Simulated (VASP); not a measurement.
# ZnNi3N (Pm-3m) in VASP: a series of runs

ZnNi3N is run at these levels: PBEsol+U; tasks: single point.

All numbers are computed with VASP 6.6.1; they aren't measurements. Logs are shortened: lines on timing, memory, paths and dates and some standing lists are left out, and cuts for length are marked.

## Step 1: The cell of the first run

It takes space group Pm-3m (No. 221, cubic). Conventional cell: a = 3.727 Å, b = 3.727 Å, c = 3.727 Å, α = 90.00°, β = 90.00°, γ = 90.00°. Within 3.5 Å of Zn (site symmetry m-3m) lie 12 Ni at 2.64 Å and 8 N at 3.23 Å. Within 2.5 Å of Ni (site symmetry 4/mmm) lie 2 N at 1.86 Å. Within 2.5 Å of N (site symmetry m-3m) lie 6 Ni at 1.86 Å.

## Step 2: Single point, PBEsol+U, collinear spin, ferromagnetic start

Input file INCAR:

```
ALGO = Normal
EDIFF = 1E-6
ENCUT = 520
GGA = PS
ISIF = 2
ISMEAR = -1
ISPIN = 2
LASPH = True
LCHARG = False
LDAU = True
LDAUJ = 0 0 0
LDAUL = -1 2 -1
LDAUPRINT = 1
LDAUTYPE = 2
LDAUU = 0 4 0
LMAXMIX = 4
LORBIT = 11
LREAL = False
LWAVE = False
MAGMOM = 0 1 1 1 0
NBANDS = 36
NELM = 150
PREC = Accurate
SIGMA = 0.1
```

Input file KPOINTS:

```
k-points
0
Gamma
  4 4 4
```

Input file POSCAR:

```
ZnNi3N
1.0
    3.7270130000      0.0000000000      0.0000000000
    0.0000000000      3.7270130000      0.0000000000
    0.0000000000      0.0000000000      3.7270130000
Zn Ni N
1 3 1
Direct
    0.0000000000      0.0000000000      0.0000000000
    0.0000000000      0.5000000000      0.5000000000
    0.5000000000      0.5000000000      0.0000000000
    0.5000000000      0.0000000000      0.5000000000
    0.5000000000      0.5000000000      0.5000000000
```

Potentials or basis: VASP PAW PBE potentials, release 64 (Zn, Ni, N).

Launch:

```sh
> cat potpaw_PBE.64/Zn/POTCAR potpaw_PBE.64/Ni/POTCAR potpaw_PBE.64/N/POTCAR > POTCAR
> mpirun -np 1 vasp_std > vasp.out
```

OUTCAR:

```text
EDIFF = 1E-6
   ENCUT = 520
   GGA = PS
   ISIF = 2
   ISMEAR = -1
   ISPIN = 2
   LASPH = True
   LORBIT = 11
   LREAL = False
   NELM = 150
   PREC = Accurate

 ion  position               nearest neighbor table
   1  0.000  0.000  0.000-   2 2.64   3 2.64   4 2.64   2 2.64   4 2.64   2 2.64   3 2.64   2 2.64
                             3 2.64   4 2.64   4 2.64   3 2.64
   2  0.000  0.500  0.500-   5 1.86   5 1.86   4 2.64   1 2.64   1 2.64   3 2.64   1 2.64   4 2.64
                             1 2.64   3 2.64   4 2.64   3 2.64   3 2.64   4 2.64
   3  0.500  0.500  0.000-   5 1.86   5 1.86   4 2.64   1 2.64   2 2.64   4 2.64   2 2.64   1 2.64
                             4 2.64   4 2.64   1 2.64   2 2.64   2 2.64   1 2.64
   4  0.500  0.000  0.500-   5 1.86   5 1.86   3 2.64   1 2.64   1 2.64   3 2.64   2 2.64   3 2.64
                             2 2.64   3 2.64   1 2.64   2 2.64   1 2.64   2 2.64
   5  0.500  0.500  0.500-   2 1.86   3 1.86   4 1.86   3 1.86   4 1.86   2 1.86

  LATTYP: Found a simple cubic cell.
 ALAT       =     3.7270130000

  Lattice vectors:

 A1 = (   3.7270130000,   0.0000000000,   0.0000000000)
 A2 = (   0.0000000000,   3.7270130000,   0.0000000000)
 A3 = (   0.0000000000,   0.0000000000,   3.7270130000)

Analysis of symmetry for initial positions (statically):
=====================================================================
 Subroutine PRICEL returns:
 Original cell was already a primitive cell.

 Routine SETGRP: Setting up the symmetry group for a
 simple cubic supercell.

 Subroutine GETGRP returns: Found 48 space group operations
 (whereof 48 operations were pure point group operations)
 out of a pool of 48 trial point group operations.

The static configuration has the point symmetry O_h .

Analysis of symmetry for dynamics (positions and initial velocities):
=====================================================================
 Subroutine PRICEL returns:
 Original cell was already a primitive cell.

 Routine SETGRP: Setting up the symmetry group for a
 simple cubic supercell.

 Subroutine GETGRP returns: Found 48 space group operations
 (whereof 48 operations were pure point group operations)
 out of a pool of 48 trial point group operations.

The dynamic configuration has the point symmetry O_h .

Analysis of structural, dynamic, and magnetic symmetry:
=====================================================================
 Subroutine PRICEL returns:
 Original cell was already a primitive cell.

 Routine SETGRP: Setting up the symmetry group for a
 simple cubic supercell.

 Subroutine GETGRP returns: Found 48 space group operations
 (whereof 48 operations were pure point group operations)
 out of a pool of 48 trial point group operations.

The overall configuration has the point symmetry O_h .

 Subroutine INISYM returns: Found 48 space group operations
 (whereof 48 operations are pure point group operations),
 and found     1 'primitive' translations

----------------------------------------------------------------------------------------

                                     Primitive cell

  volume of cell :      51.7705

  direct lattice vectors                    reciprocal lattice vectors
     3.727013000  0.000000000  0.000000000     0.268311380  0.000000000  0.000000000
     0.000000000  3.727013000  0.000000000     0.000000000  0.268311380  0.000000000
     0.000000000  0.000000000  3.727013000     0.000000000  0.000000000  0.268311380

  length of vectors
     3.727013000  3.727013000  3.727013000     0.268311380  0.268311380  0.268311380

  position of ions in fractional coordinates (direct lattice)
     0.000000000  0.000000000  0.000000000
     0.000000000  0.500000000  0.500000000
     0.500000000  0.500000000  0.000000000
     0.500000000  0.000000000  0.500000000
     0.500000000  0.500000000  0.500000000

[... 78 lines left out ...]
   EFERMI =   0.00;   METHOD = LEGACY
   ISMEAR =    -1;   SIGMA  =   0.10  broadening in eV -4-tet -1-fermi 0-gaus
   EFERMI_NEDOS =   21; number of points for ismear=-14 and -15
   IALGO  =     38    algorithm
   IMIX   =      4    mixing-type and parameters
     AMIX     =   0.40;   BMIX     =  1.00
     AMIX_MAG =   1.60;   BMIX_MAG =  1.00
  volume/ion in A,a.u.               =      10.35        69.87
  Fermi-wavevector in a.u.,A,eV,Ry     =   1.585185  2.995565 34.188864  2.512811
  Thomas-Fermi vector in A             =   2.684688
   LORBIT       =     11    0 simple, 1 ext, 2 COOP (PROOUT), +10 PAW based schemes
 LDA+U is selected, type is set to LDAUTYPE =  2
   angular momentum for each species LDAUL =    -1    2   -1
   U (eV)           for each species LDAUU =   0.0  4.0  0.0
   J (eV)           for each species LDAUJ =   0.0  0.0  0.0
   GGA     = PS    functional components
   LHFCALC =     F    Hartree Fock is set to
   AEXX    =    0.0000 exact exchange contribution
   IVDW    =     0    specifies the selected vdW correction
   LEPSILON=     F    determine dielectric tensor
   LRPA    =     F    only Hartree local field effects (RPA)
 spin polarized calculation
  energy-cutoff  :      520.00
  volume of cell :       51.77
 maximum number of plane-waves:      1406
 NGX is ok and might be reduce to    28
   NGX = 13   NGY = 13   NGZ = 13

 number of electron      46.9999959 magnetization       0.0028343

atom =   2  type =  2  l = 2

 onsite density matrix

spin component  1
[... 83 lines left out ...]
  o =  0.7398  v =  0.0000 -0.0000 -0.5000  0.0000 -0.8660  0.0000  0.0000  0.0000  0.0000  0.0000      0.0000  0.0000  0.0000  0.0000  0.0000  0.0000  0.0000  0.0000  0.0000  0.0000
  o =  0.7398  v =  0.0000  0.0000  0.0000  0.0000  0.0000  0.0000 -0.0000 -0.5000  0.0000 -0.8660      0.0000  0.0000  0.0000  0.0000  0.0000  0.0000  0.0000  0.0000  0.0000  0.0000
  o =  0.8975  v =  0.0000  0.0000  0.0000  0.0000  0.0000  0.0000 -0.0000 -0.0000 -1.0000  0.0000      0.0000  0.0000  0.0000  0.0000  0.0000  0.0000  0.0000  0.0000  0.0000  0.0000
  o =  0.8975  v =  0.0000 -0.0000 -0.0000 -1.0000  0.0000  0.0000  0.0000  0.0000  0.0000  0.0000      0.0000  0.0000  0.0000  0.0000  0.0000  0.0000  0.0000  0.0000  0.0000  0.0000
  o =  0.9013  v =  1.0000  0.0000  0.0000  0.0000  0.0000  0.0000  0.0000  0.0000  0.0000  0.0000      0.0000  0.0000  0.0000  0.0000  0.0000  0.0000  0.0000  0.0000  0.0000  0.0000
  o =  0.9013  v =  0.0000 -1.0000  0.0000  0.0000 -0.0000  0.0000  0.0000  0.0000  0.0000  0.0000      0.0000  0.0000  0.0000  0.0000  0.0000  0.0000  0.0000  0.0000  0.0000  0.0000
  o =  0.9014  v =  0.0000  0.0000  0.0000  0.0000  0.0000  1.0000  0.0000  0.0000  0.0000  0.0000      0.0000  0.0000  0.0000  0.0000  0.0000  0.0000  0.0000  0.0000  0.0000  0.0000
  o =  0.9014  v =  0.0000  0.0000  0.0000  0.0000  0.0000  0.0000 -1.0000 -0.0000  0.0000  0.0000      0.0000  0.0000  0.0000  0.0000  0.0000  0.0000  0.0000  0.0000  0.0000  0.0000
  o =  0.9138  v =  0.0000 -0.0000 -0.8660  0.0000  0.5000  0.0000  0.0000  0.0000  0.0000  0.0000      0.0000  0.0000  0.0000  0.0000  0.0000  0.0000  0.0000  0.0000  0.0000  0.0000
  o =  0.9138  v =  0.0000  0.0000  0.0000  0.0000  0.0000  0.0000  0.0000 -0.8660  0.0000  0.5000      0.0000  0.0000  0.0000  0.0000  0.0000  0.0000  0.0000  0.0000  0.0000  0.0000

 number of electron      46.9999959 magnetization      -0.0011932

 Free energy of the ion-electron system (eV)
  ---------------------------------------------------
  ext. energy  EPLUGINS =         0.00000000
  ---------------------------------------------------
  free energy    TOTEN  =       -22.82599064 eV

  energy without entropy =      -22.72264938  energy(sigma->0) =      -22.77432001

 E-fermi :   7.1228     XC(G=0): -13.0883

 val. band max:        7.0622596835   @ k =   0.5000   0.2500   0.0000
 cond. band min:       7.2248197087   @ k =   0.2500   0.2500   0.2500
 fundamental gap:      0.1625600252
 Fermi energy:         7.1228043109

 spin component 1

 k-point     1 :       0.0000    0.0000    0.0000
  band No.  band energies     occupation
      1      -9.8561      1.00000
      2      -0.2655      1.00000
      3       0.1814      1.00000
      4       0.1814      1.00000
      5       0.3597      1.00000
      6       0.3597      1.00000
[... 369 lines left out ...]
     34      25.5035      0.00000
     35      25.5035      0.00000
 Fermi energy:         7.1228043109

 spin component 2

 k-point     1 :       0.0000    0.0000    0.0000
  band No.  band energies     occupation
      1      -9.8563      1.00000
      2      -0.2656      1.00000
      3       0.1814      1.00000
      4       0.1814      1.00000
      5       0.3597      1.00000
      6       0.3597      1.00000
[... 369 lines left out ...]
     34      25.5035      0.00000
     35      25.5035      0.00000
 [bands above 35 left out]

------------------------ aborting loop because EDIFF is reached ----------------------------------------

  FORCE on cell =-STRESS in cart. coord.  units (eV):
  Direction    XX          YY          ZZ          XY          YZ          ZX
  --------------------------------------------------------------------------------------
  -------------------------------------------------------------------------------------
  Total       -3.7600407     -3.7600407     -3.7600407      0.0000000      0.0000000     -0.0000000
  in kB     -116.3644725   -116.3644725   -116.3644725      0.0000000      0.0000000     -0.0000000
  external PRESSURE =    -116.3644725 kB  Pullay stress =       0.0000000 kB

 VOLUME and BASIS-vectors are now :
 -----------------------------------------------------------------------------
  energy-cutoff  :      520.00
  volume of cell :       51.77
      direct lattice vectors                 reciprocal lattice vectors
     3.727013000  0.000000000  0.000000000     0.268311380  0.000000000  0.000000000
     0.000000000  3.727013000  0.000000000     0.000000000  0.268311380  0.000000000
     0.000000000  0.000000000  3.727013000     0.000000000  0.000000000  0.268311380

 POSITION                                       TOTAL-FORCE (eV/Angst)
 -----------------------------------------------------------------------------------
      0.00000      0.00000      0.00000         0.000000      0.000000      0.000000
      0.00000      1.86351      1.86351         0.000000      0.000000      0.000000
      1.86351      1.86351      0.00000         0.000000      0.000000      0.000000
      1.86351      0.00000      1.86351         0.000000      0.000000      0.000000
      1.86351      1.86351      1.86351         0.000000      0.000000      0.000000
 -----------------------------------------------------------------------------------
    total drift:                                0.000000      0.000000      0.000000

  FREE ENERGIE OF THE ION-ELECTRON SYSTEM (eV)
  ---------------------------------------------------
  free  energy   TOTEN  =       -22.8259906362 eV

  energy  without entropy=      -22.7226493811  energy(sigma->0) =      -22.77432001

 total charge

# of ion       s       p       d       tot
------------------------------------------
    1        0.567   0.451   9.747  10.765
    2        0.421   0.557   8.670   9.648
    3        0.421   0.557   8.670   9.648
    4        0.421   0.557   8.670   9.648
    5        1.225   2.480   0.000   3.705
--------------------------------------------------
tot          3.054   4.601  35.759  43.414

 magnetization (x)

# of ion       s       p       d       tot
------------------------------------------
    1        0.000   0.000   0.000   0.000
    2       -0.000  -0.000  -0.000  -0.000
    3       -0.000  -0.000  -0.000  -0.000
    4       -0.000  -0.000  -0.000  -0.000
    5       -0.000  -0.000   0.000  -0.000
--------------------------------------------------
tot         -0.000  -0.000  -0.001  -0.001
```

Run time: 70 s. Hardware: 1 thread of Intel Xeon Platinum 8259CL at 2.50GHz (Skylake/Cascade Lake), shared host; peak memory 0.18 GiB.

What came out:

| Quantity | Value |
| --- | --- |
| Free energy | -22.8260 eV |
| Pressure | -11.6 GPa |
| Net moment | 0.00 μB per cell |
| Valence electrons inside the program's atomic spheres | Zn 10.77; Ni 9.65; N 3.71 |

Eigenvalues of the final occupation matrices:
```csv
site,spin,trace,eigenvalues
site 2 d,1,4.35,0.74 0.90 0.90 0.90 0.91
site 2 d,2,4.35,0.74 0.90 0.90 0.90 0.91
site 3 d,1,4.35,0.74 0.90 0.90 0.90 0.91
site 3 d,2,4.35,0.74 0.90 0.90 0.90 0.91
site 4 d,1,4.35,0.74 0.90 0.90 0.90 0.91
site 4 d,2,4.35,0.74 0.90 0.90 0.90 0.91
```

Caveat: the k points lie up to 0.42 Å⁻¹ apart; the moments typed at the start vanished in this run; the PAW data sets were made with another functional, which shifts forces and pressure a little.

## Step 3: Single point, PBEsol+U, collinear spin, ferromagnetic start

Input file INCAR:

```
PREC = Accurate ; ENCUT = 520
EDIFF = 1E-6 ; ISMEAR = -1
SIGMA = 0.1 ; LREAL = F
LASPH = T ; NELM = 150
ALGO = Normal ; ISIF = 2
LWAVE = F ; LCHARG = F
ISPIN = 2 ; MAGMOM = 0 1 1 1 0
LORBIT = 11 ; LMAXMIX = 4
LDAU = T ; LDAUTYPE = 2
LDAUL = -1 2 -1 ; LDAUU = 0 4 0
LDAUJ = 0 0 0 ; LDAUPRINT = 1
GGA = PS ; NBANDS = 36
```

Input file KPOINTS:

```
regular mesh
0
Gamma
  5 5 5
```

POSCAR is that of step 2.

Potentials or basis: VASP PAW PBE potentials, release 64 (Zn, Ni, N).

Launch:

```sh
> cat potpaw_PBE.64/Zn/POTCAR potpaw_PBE.64/Ni/POTCAR potpaw_PBE.64/N/POTCAR > POTCAR
> mpirun -np 1 vasp_std > vasp.out
```

OUTCAR:

```text
PREC = Accurate
   ENCUT = 520
   EDIFF = 1E-6
   ISMEAR = -1
   LREAL = F
   LASPH = T
   NELM = 150
   ISIF = 2
   ISPIN = 2
   LORBIT = 11
   GGA = PS

 ion  position               nearest neighbor table
   1  0.000  0.000  0.000-   2 2.64   3 2.64   4 2.64   2 2.64   4 2.64   2 2.64   3 2.64   2 2.64
                             3 2.64   4 2.64   4 2.64   3 2.64
   2  0.000  0.500  0.500-   5 1.86   5 1.86   4 2.64   1 2.64   1 2.64   3 2.64   1 2.64   4 2.64
                             1 2.64   3 2.64   4 2.64   3 2.64   3 2.64   4 2.64
   3  0.500  0.500  0.000-   5 1.86   5 1.86   4 2.64   1 2.64   2 2.64   4 2.64   2 2.64   1 2.64
                             4 2.64   4 2.64   1 2.64   2 2.64   2 2.64   1 2.64
   4  0.500  0.000  0.500-   5 1.86   5 1.86   3 2.64   1 2.64   1 2.64   3 2.64   2 2.64   3 2.64
                             2 2.64   3 2.64   1 2.64   2 2.64   1 2.64   2 2.64
   5  0.500  0.500  0.500-   2 1.86   3 1.86   4 1.86   3 1.86   4 1.86   2 1.86

  LATTYP: Found a simple cubic cell.
[... 1087 lines left out ...]
      0.00000      1.86351      1.86351         0.000000      0.000000      0.000000
      1.86351      1.86351      0.00000         0.000000      0.000000      0.000000
      1.86351      0.00000      1.86351         0.000000      0.000000      0.000000
      1.86351      1.86351      1.86351         0.000000      0.000000      0.000000
 -----------------------------------------------------------------------------------
    total drift:                                0.000000      0.000000      0.000000

  FREE ENERGIE OF THE ION-ELECTRON SYSTEM (eV)
  ---------------------------------------------------
  free  energy   TOTEN  =       -22.7931115612 eV

  energy  without entropy=      -22.7217946257  energy(sigma->0) =      -22.75745309

 total charge

# of ion       s       p       d       tot
------------------------------------------
    1        0.559   0.455   9.747  10.761
    2        0.422   0.555   8.673   9.650
    3        0.422   0.555   8.673   9.650
    4        0.422   0.555   8.673   9.650
    5        1.225   2.482   0.000   3.706
--------------------------------------------------
tot          3.051   4.602  35.765  43.418

 magnetization (x)

# of ion       s       p       d       tot
------------------------------------------
    1        0.000   0.000   0.000   0.000
    2       -0.000  -0.000  -0.000  -0.000
    3       -0.000  -0.000  -0.000  -0.000
    4       -0.000  -0.000  -0.000  -0.000
    5        0.000  -0.000   0.000  -0.000
--------------------------------------------------
tot          0.000  -0.000  -0.000  -0.000
```

stdout:

```text
POSCAR found type information on POSCAR ZnNiN
 POSCAR found :  3 types and       5 ions
 scaLAPACK will be used
 -----------------------------------------------------------------------------
|                                                                             |
|                                                                             |
|     You enforced a specific xc type in the INCAR file but a different       |
|     I HOPE YOU KNOW WHAT YOU ARE DOING!                                     |
|                                                                             |
 -----------------------------------------------------------------------------

 LDA part: xc-table for (Slater+PW92), standard interpolation
 POSCAR, INCAR and KPOINTS ok, starting setup
 FFT: planning ... GRIDC
 FFT: planning ... GRID_SOFT
 FFT: planning ... GRID
 WAVECAR not read
 entering main loop
```

It took 42 s on 1 thread of Intel Xeon Platinum 8259CL at 2.50GHz (Skylake/Cascade Lake), shared host; peak memory 0.18 GiB.

Results:

```
Free energy                                           : -22.7931 eV
Pressure                                              : -11.6 GPa
Net moment                                            : 0.00 μB per cell
Valence electrons inside the program's atomic spheres : Zn 10.76; Ni 9.65; N 3.71
```

Eigenvalues of the final occupation matrices:
| site | spin | trace | eigenvalues |
| --- | --- | --- | --- |
| site 2 d | 1 | 4.36 | 0.74 0.89 0.91 0.91 0.91 |
| site 2 d | 2 | 4.36 | 0.74 0.89 0.91 0.91 0.91 |
| site 3 d | 1 | 4.36 | 0.74 0.89 0.91 0.91 0.91 |
| site 3 d | 2 | 4.36 | 0.74 0.89 0.91 0.91 0.91 |
| site 4 d | 1 | 4.36 | 0.74 0.89 0.91 0.91 0.91 |
| site 4 d | 2 | 4.36 | 0.74 0.89 0.91 0.91 0.91 |

Caveat: the cell stands under tension; the moments typed at the start vanished in this run; the PAW data sets were made with another functional, which shifts forces and pressure a little.
